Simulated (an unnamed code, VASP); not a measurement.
## EuNiGe3: VASP beside the unnamed code

Wanted: the spread between two codes on one cell, functional and k mesh. The cell is taken from a series of runs on this material, whose earlier steps may have relaxed, scaled, displaced or heated it; both programs get it as it stands.

Program: the unnamed code. Level of theory: plane waves, with VASP 6.6.1 beside it; single point at PBE, DFT+U. Results are calculated unless marked as measured.

## (1) The starting structure

The structure is tetragonal, space group I4mm (No. 107). Conventional cell: a = 4.332 Å, b = 4.332 Å, c = 9.813 Å, α = 90.00°, β = 90.00°, γ = 90.00°. Nearest to Eu lie 12 Ge at 3.17 to 3.30 Å and 5 Ni at 3.38 to 3.42 Å. Nearest to Ni lie 5 Ge at 2.33 to 2.37 Å and 5 Eu at 3.38 to 3.42 Å. Nearest to Ge lie 2 Ni at 2.37 Å and 6 Ge at 2.70 to 3.06 Å and 4 Eu at 3.24 to 3.30 Å. Nearest to Ge lie 1 Ni at 2.33 Å and 4 Ge at 2.70 Å and 4 Eu at 3.17 Å. Farther neighbours are not listed.

As a file:

```cif
data_structure
_symmetry_space_group_name_H-M 'I4mm'
_symmetry_Int_Tables_number 107
_cell_length_a 4.3315
_cell_length_b 4.3315
_cell_length_c 9.8130
_cell_angle_alpha 90.000
_cell_angle_beta 90.000
_cell_angle_gamma 90.000
_cell_volume 184.11
loop_
_atom_site_label
_atom_site_type_symbol
_atom_site_symmetry_multiplicity
_atom_site_Wyckoff_symbol
_atom_site_fract_x
_atom_site_fract_y
_atom_site_fract_z
_atom_site_occupancy
Eu1 Eu 2 a 0.00000 0.00000 0.00163 1
Ni1 Ni 2 a 0.00000 0.00000 0.34594 1
Ge1 Ge 4 b 0.50000 0.00000 0.24737 1
Ge2 Ge 2 a 0.50000 0.50000 0.08318 1
```

## (2) the unnamed code: single point, PBE, DFT+U

The unnamed code runs on its default PAW (the set named soft_2) files.

A single point gives forces, pressure and levels at one fixed geometry, so differences don't come from the geometry; what else differs is listed under the comparison.

File input.yaml:

```yaml
crystal:
  lattice:
    - [2.16576158, -2.16576158, -4.90647987]
    - [2.16576158, -2.16576158, 4.90647987]
    - [-4.33152316, -4.33152316, 0.0]
  atoms:
    - { symbol: Eu, position: [0.49836701, 0.50163299, 0.5], spin: 7.0 }
    - { symbol: Eu, position: [0.99836701, 0.00163299, 0.0], spin: 7.0 }
    - { symbol: Ni, position: [0.15406232, 0.84593768, 0.5], spin: 1.0 }
    - { symbol: Ni, position: [0.65406232, 0.34593768, 0.0], spin: 1.0 }
    - { symbol: Ge, position: [0.50262709, 0.99737291, 0.25] }
    - { symbol: Ge, position: [0.00262709, 0.49737291, 0.75] }
    - { symbol: Ge, position: [0.00262709, 0.49737291, 0.25] }
    - { symbol: Ge, position: [0.50262709, 0.99737291, 0.75] }
    - { symbol: Ge, position: [0.91681549, 0.08318451, 0.5] }
    - { symbol: Ge, position: [0.41681549, 0.58318451, 0.0] }
magnetization:
  spin_polarized: true
kpoints:
  mp_grid: { grid: [6, 6, 4] }
hamiltonian:
  xc: pbe
  hubbard: { sites: [{ species: Eu, l: f, u_eff: 6.0 }] }
scf:
  occupations: { method: fermi_dirac, width: 0.05 }
  max_iter: 120
  convergence: { dr2_threshold: 1.0e-08 }
output:
  write_density: true
  write_potential: true
  elf: true
  volumetric_format: npy
```

On the command line:

```console
$ dft run input.yaml --threads 2 --pin off --max-ram 8192MiB --backend cpu --events-out ev --progress --plain --runs-dir out
```

Numbers of over 12 decimals in the logs are rounded to 6 here.

The program printed:

```text
Eu: projections on atomic orbitals take those of the free atom [Kr 4d10] 4f7 5s2 5p6 5d0 6s2, of charge +0.00 (hamiltonian.pseudopotentials.projection_atoms); the dataset's partial waves leave at most 1.0e-3 of an orbital's norm unspanned inside its sphere
Ni: projections on atomic orbitals take those of the free atom [Ne] 3s2 3p6 3d8 4s2, of charge +0.00 (hamiltonian.pseudopotentials.projection_atoms); the dataset's partial waves leave at most 1.6e-6 of an orbital's norm unspanned inside its sphere
Ge: projections on atomic orbitals take those of the free atom [Ar] 3d10 4s2 4p2, of charge +0.00 (hamiltonian.pseudopotentials.projection_atoms); the dataset's partial waves leave at most 1.2e-6 of an orbital's norm unspanned inside its sphere
Engine: dft, aarch64-unknown-linux-gnu
Pseudopotentials: kind: paw
Pseudopotential: Eu, paw, valence charge 17, recommended cutoff 420 eV (normal), Eu.paw
Pseudopotential: Ni, paw, valence charge 18, recommended cutoff 420 eV (normal), Ni.paw
Pseudopotential: Ge, paw, valence charge 14, recommended cutoff 420 eV (normal), Ge.paw
Functional definition: PBE
  parameter kappa = 0.804
  parameter beta = 0.066725
  exchange = pbe_x(kappa = kappa, mu = beta*pi^2/3)
  correlation = pbe_c(beta = beta)
Crystal: 10 atoms, lattice volume = 184.112 Å³
Basis set: ecut = 420 eV, 3591 PW (Γ)
Bands: 102, of which v1, the nominal top of the filled ones, is band 77 counted from 1 (76 counted from 0)
Symmetry: 8 space group operations
Space group: I4mm (ITA 107), of the structure as read, at distance tolerance 5.7e-5 Å
Magnetic group: BNS 107.227 (UNI 887), of the structure as read, at distance tolerance 5.7e-5 Å
k-points: 39 of 144 (time reversal used)
Non-local potential: Eu, projectors of the file, l = 0: 3, l = 1: 2, l = 2: 2, l = 3: 3
Non-local potential: Ni, projectors of the file, l = 0: 3, l = 1: 2, l = 2: 3, l = 3: 1
Non-local potential: Ge, projectors of the file, l = 0: 2, l = 1: 2, l = 2: 3, l = 3: 1
PAW form: soft (Blöchl's): semilocal exchange-correlation on the pseudo side does not see the compensation charge
PAW one-centre angular grid: Eu, 590 points (default); XC on 64 Gauss nodes
PAW one-centre angular grid: Ni, 590 points (default); XC on 64 Gauss nodes
PAW one-centre angular grid: Ge, 590 points (default); XC on 64 Gauss nodes
Initial density: superposition of atomic densities (chi_scale 0.1, normalization cell)
Starting moments: Σ|m| = 2 μB on 2 of 10 sites
Initial wavefunctions: pseudopotential atomic-orbital guess
Functional: x = pbe(κ = 0.804, μ = 0.219515), c = pbe(β = 0.066725)
SCF iter   1: F=—  HF=-54986.332360 eV  |F-HF|=—  |Δ(HF+E_count)|=         —  Δρ=9.37e-2 (↑3.78e-2 ↓9.37e-2)  dr2=2.31e1  dr2_m=3.52e0  M=13.857 μB ∫|m|=14.236 μB  β_m=0.30  ethr=3.10e-3  ⟨swp⟩=5.4  Hψ=26915  notcnv=0  defer=229
preconditioner: auto → Kerker (q_TF=auto, 2.648 Å⁻¹)  [metal: Δε(μ)=0.022 eV  Ē_g=18.613 eV  σ=0.050 eV  W_gap=0.11  n_scr=66 (ndim 8)  ℏωp=31.7 eV  f_vac=0.000  D(μ)=1.64/eV (n_scr^D=6)]
spin=Collinear: Kerker preconditioning applied to the charge; magnetization (m = ρ↑ − ρ↓) channel mixes plain (no charge-response kernel on spin).
SCF iter   2: F=—  HF=-54985.361972 eV  |F-HF|=—  |Δ(HF+E_count)|=   9.70e-1  Δρ=5.44e-2 (↑5.44e-2 ↓2.20e-2)  dr2=3.85e0  dr2_m=1.39e0  M=14.065 μB ∫|m|=14.518 μB  β_m=0.31  ethr=3.10e-3  ⟨swp⟩=2.7  Hψ=18254  notcnv=0
SCF iter   3: F=—  HF=-54985.869771 eV  |F-HF|=—  |Δ(HF+E_count)|=   5.08e-1  Δρ=4.17e-2 (↑2.01e-2 ↓4.17e-2)  dr2=4.78e0  dr2_m=1.02e0  M=13.985 μB ∫|m|=14.407 μB  β_m=0.26  ethr=2.50e-3  ⟨swp⟩=2.4  Hψ=16821  notcnv=0
SCF iter   4: F=—  HF=-54986.652253 eV  |F-HF|=—  |Δ(HF+E_count)|=   7.82e-1  Δρ=2.38e-2 (↑2.38e-2 ↓6.90e-3)  dr2=9.23e-1  dr2_m=1.93e-1  M=14.052 μB ∫|m|=14.456 μB  β_m=0.43  ethr=2.50e-3  ⟨swp⟩=3.1  Hψ=15799  notcnv=0
SCF iter   5: F=—  HF=-54986.750435 eV  |F-HF|=—  |Δ(HF+E_count)|=   9.82e-2  Δρ=5.93e-3 (↑5.93e-3 ↓3.34e-3)  dr2=1.26e-1  dr2_m=8.72e-3  M=14.009 μB ∫|m|=14.386 μB  β_m=0.55  ethr=5.99e-4  ⟨swp⟩=4.0  Hψ=19245  notcnv=0  defer=2
SCF iter   6: F=—  HF=-54986.773427 eV  |F-HF|=—  |Δ(HF+E_count)|=   2.30e-2  Δρ=2.14e-3 (↑2.14e-3 ↓1.11e-3)  dr2=1.30e-2  dr2_m=1.68e-3  M=13.988 μB ∫|m|=14.360 μB  β_m=0.78  ethr=8.15e-5  ⟨swp⟩=2.9  Hψ=11438  notcnv=0  defer=1
SCF iter   7: F=—  HF=-54986.798355 eV  |F-HF|=—  |Δ(HF+E_count)|=   2.49e-2  Δρ=2.05e-3 (↑2.05e-3 ↓1.05e-3)  dr2=1.39e-2  dr2_m=9.26e-4  M=13.965 μB ∫|m|=14.350 μB  β_m=0.89  ethr=8.46e-6  ⟨swp⟩=2.8  Hψ=15192  notcnv=0
SCF iter   8: F=—  HF=-54986.800533 eV  |F-HF|=—  |Δ(HF+E_count)|=   2.18e-3  Δρ=4.56e-4 (↑4.56e-4 ↓3.36e-4)  dr2=1.50e-3  dr2_m=2.22e-5  M=13.964 μB ∫|m|=14.354 μB  β_m=0.77  ethr=8.46e-6  ⟨swp⟩=2.8  Hψ=15370  notcnv=0
[...]
SCF iter   1: F=—  HF=-54986.801963 eV  |F-HF|=—  |Δ(HF+E_count)|=         —  Δρ=3.10e-4 (↑3.10e-4 ↓1.04e-4)  dr2=2.75e-4  dr2_m=3.47e-5  M=13.955 μB ∫|m|=14.342 μB  ethr=7.57e-8  ⟨swp⟩=2.7  Hψ=55070  notcnv=0
iteration 1: the SCF starts in the orbital order of the open f shells that the search before it chose, by its bands or by converging an SCF in each of two, with that order's moments; no other order was found more than 0.2 meV higher (one found slightly lower counts as degenerate)
preconditioner: auto → Kerker (q_TF=auto, 2.648 Å⁻¹)  [metal: Δε(μ)=0.007 eV  Ē_g=19.209 eV  σ=0.050 eV  W_gap=0.04  n_scr=66 (ndim 8)  ℏωp=31.7 eV  f_vac=0.000  D(μ)=2.34/eV (n_scr^D=8)]
spin=Collinear: Kerker preconditioning applied to the charge; magnetization (m = ρ↑ − ρ↓) channel mixes plain (no charge-response kernel on spin).
SCF iter   2: F=—  HF=-54986.803168 eV  |F-HF|=—  |Δ(HF+E_count)|=         —  Δρ=1.55e-3 (↑1.55e-3 ↓1.40e-3)  dr2=1.38e-2  dr2_m=8.48e-5  M=13.958 μB ∫|m|=14.348 μB  β_m=0.30  ethr=7.57e-8  ⟨swp⟩=3.2  Hψ=18204  notcnv=0
Mixer restart at iter 2: flushing history
SCF iter   3: F=—  HF=-54986.802750 eV  |F-HF|=—  |Δ(HF+E_count)|=   4.17e-4  Δρ=1.29e-3 (↑1.29e-3 ↓1.25e-3)  dr2=7.74e-3  dr2_m=3.29e-6  M=13.956 μB ∫|m|=14.344 μB  β_m=0.24  ethr=7.57e-8  ⟨swp⟩=3.1  Hψ=18097  notcnv=0
SCF iter   4: F=—  HF=-54986.802023 eV  |F-HF|=—  |Δ(HF+E_count)|=   7.28e-4  Δρ=1.80e-4 (↑1.80e-4 ↓1.07e-4)  dr2=3.65e-4  dr2_m=4.21e-6  M=13.957 μB ∫|m|=14.345 μB  β_m=0.33  ethr=7.57e-8  ⟨swp⟩=3.0  Hψ=14900  notcnv=0
SCF iter   5: F=—  HF=-54986.801961 eV  |F-HF|=—  |Δ(HF+E_count)|=   6.14e-5  Δρ=6.58e-5 (↑6.15e-5 ↓6.58e-5)  dr2=9.43e-5  dr2_m=1.78e-7  M=13.956 μB ∫|m|=14.345 μB  β_m=0.60  ethr=7.57e-8  ⟨swp⟩=2.1  Hψ=12792  notcnv=0
SCF iter   6: F=—  HF=-54986.801934 eV  |F-HF|=—  |Δ(HF+E_count)|=   2.66e-5  Δρ=8.72e-5 (↑8.72e-5 ↓7.59e-5)  dr2=3.65e-5  dr2_m=4.38e-7  M=13.956 μB ∫|m|=14.344 μB  β_m=0.80  ethr=6.12e-8  ⟨swp⟩=2.0  Hψ=11522  notcnv=0
SCF iter   7: F=—  HF=-54986.801935 eV  |F-HF|=—  |Δ(HF+E_count)|=   2.08e-7  Δρ=2.75e-5 (↑2.75e-5 ↓2.41e-5)  dr2=4.11e-6  dr2_m=6.95e-8  M=13.956 μB ∫|m|=14.344 μB  β_m=0.86  ethr=2.37e-8  ⟨swp⟩=2.0  Hψ=9619  notcnv=0
SCF iter   8: F=—  HF=-54986.801935 eV  |F-HF|=—  |Δ(HF+E_count)|=   4.67e-7  Δρ=3.02e-5 (↑3.02e-5 ↓2.98e-5)  dr2=5.18e-6  dr2_m=4.09e-9  M=13.956 μB ∫|m|=14.343 μB  β_m=0.76  ethr=2.67e-9  ⟨swp⟩=2.2  Hψ=11978  notcnv=0
SCF iter   9: F=—  HF=-54986.801935 eV  |F-HF|=—  |Δ(HF+E_count)|=   4.40e-7  Δρ=7.65e-6 (↑7.53e-6 ↓7.65e-6)  dr2=3.61e-7  dr2_m=7.13e-10  M=13.956 μB ∫|m|=14.343 μB  β_m=0.67  ethr=2.67e-9  ⟨swp⟩=2.2  Hψ=13406  notcnv=0
SCF iter  10: F=—  HF=-54986.801935 eV  |F-HF|=—  |Δ(HF+E_count)|=   3.69e-8  Δρ=2.12e-6 (↑2.12e-6 ↓1.75e-6)  dr2=1.98e-8  dr2_m=1.42e-10  M=13.956 μB ∫|m|=14.343 μB  β_m=0.83  ethr=2.34e-10  ⟨swp⟩=2.1  Hψ=11213  notcnv=0
SCF iter  11: F=-54986.801935 eV  HF=-54986.801935 eV  |F-HF|=4.56e-9  |Δ(HF+E_count)|=   1.91e-9  Δρ=9.22e-7 (↑9.20e-7 ↓9.22e-7)  dr2=5.96e-9  dr2_m=2.94e-11  M=13.956 μB ∫|m|=14.343 μB  ethr=6.49e-12  ⟨swp⟩=2.0  Hψ=24505  notcnv=0
SCF 1 converged in 11 iterations: F = -54986.801935 eV  dr2 = 5.96e-9
  greatest PAW one-centre occupation: 1.001 electrons in one spin orbital (limit 2), on the Ni atom at site 3 (counted from 0), in its partial waves of l = 1
SCF converged after 22 iterations (11 of them in the search for the orbital order of the open f shells)
Magnetization: 13.9556 μB (83.9778 up, 70.0222 down)
Absolute magnetization: 14.3444 μB (∫|ρ↑−ρ↓|, with the PAW one-centre terms)
Spin contamination: 0.1106 ħ² per cell (⟨S²⟩ above its minimum at these occupations)
Per-site moments (μB) at R_I (Å): [(6.883080, 1.305839), (6.883080, 1.305839), (-0.028235, 0.960339), (-0.028235, 0.960339), (-0.011941, 0.978419), (-0.011941, 0.978419), (-0.011941, 0.978419), (-0.011941, 0.978419), (-0.00935684, 0.960339), (-0.00935684, 0.960339)]
Free energy (F): -54986.801935 eV
Harris-Foulkes:  -54986.801935 eV  (|F-HF|=4.56e-9)
Internal energy: -54986.781821 eV  (E = F + TS)
E sigma→0 (E₀):  -54986.791878 eV
Entropy (-TS):   -0.020113 eV (-2.011 meV/atom)
Fermi energy:    13.210573 eV
--- Per-component energies (eV) ---
  E_band       = -1200.588554
  E_kinetic    = 1948.561086
  E_local      = -25175.168259  (includes V_loc(G=0)·N_el)
  E_nonlocal   = 4731.012992
  E_hartree    = 10864.788416
  E_xc         = -984.497402
  E_vxc        = -1021.610624  (∫ρ·V_xc dr)
  E_hubbard    = 0.442032  (on-site DFT+U / exact-exchange correction)
  E_vhub       = -40.863961  (the Hubbard potential's part of the band-sum identity)
  E_paw        = -28155.380208  (= ΣΔE_a)
  E_vpaw       = -3372.108426  (= ΣTr[D̂ρ^β])
  E_aug_tail   = 0.002903  (compensation charges beyond the density's cutoff)
  E_ewald      = -18216.543382
  E_smearing   = -0.020113  (= −TS)
  E_closure    = 0.000000  (closes the sum)
  Σ components = -54986.801935   (vs F -54986.801935, Δ=0.00e0)
--- Band table (eV; the first three rows and the last of 78) ---
  k-point 0 ↑: bands = [... 73 lower, 11.3623, 11.3786, 11.4375, 11.4661, 11.5160, 11.5705, 11.5863, 11.7091, ... 21 higher]
  k-point 1 ↑: bands = [... 73 lower, 11.3710, 11.3805, 11.4461, 11.4729, 11.5122, 11.5532, 11.5876, 11.7994, ... 21 higher]
  k-point 2 ↑: bands = [... 73 lower, 11.4015, 11.4864, 11.4864, 11.5601, 11.5601, 11.5832, 11.5832, 11.5924, ... 21 higher]
  k-point 38 ↓: bands = [... 73 lower, 14.9688, 15.4685, 15.4685, 15.7756, 15.7756, 17.5208, 17.5208, 17.8442, ... 21 higher]
Occupation matrices written to <dir>
```

Elapsed: 5.4 min, on 2 threads of Arm Neoverse V1, shared host; peak memory 1.5 GiB.

Reading the cycles: dr2 is the Hartree energy of the density residual (eV), the measure of convergence; HF is the Harris–Foulkes estimate of the energy, which meets the free energy F at convergence.

[end of part 1 of 2]

[Lines on the potential files, build, host, timing and source positions are cut from VASP's logs without a mark.]

[Logs are printed without paths, hosts, clocks, repeated set-up lines and the standing remarks that a program may print on its own settings, such as how far it seeks lower states.]

[Hosts, paths, dates, database ids (printed as entryN), source tags and the programs' standing remarks are cut or masked in the printed files.]
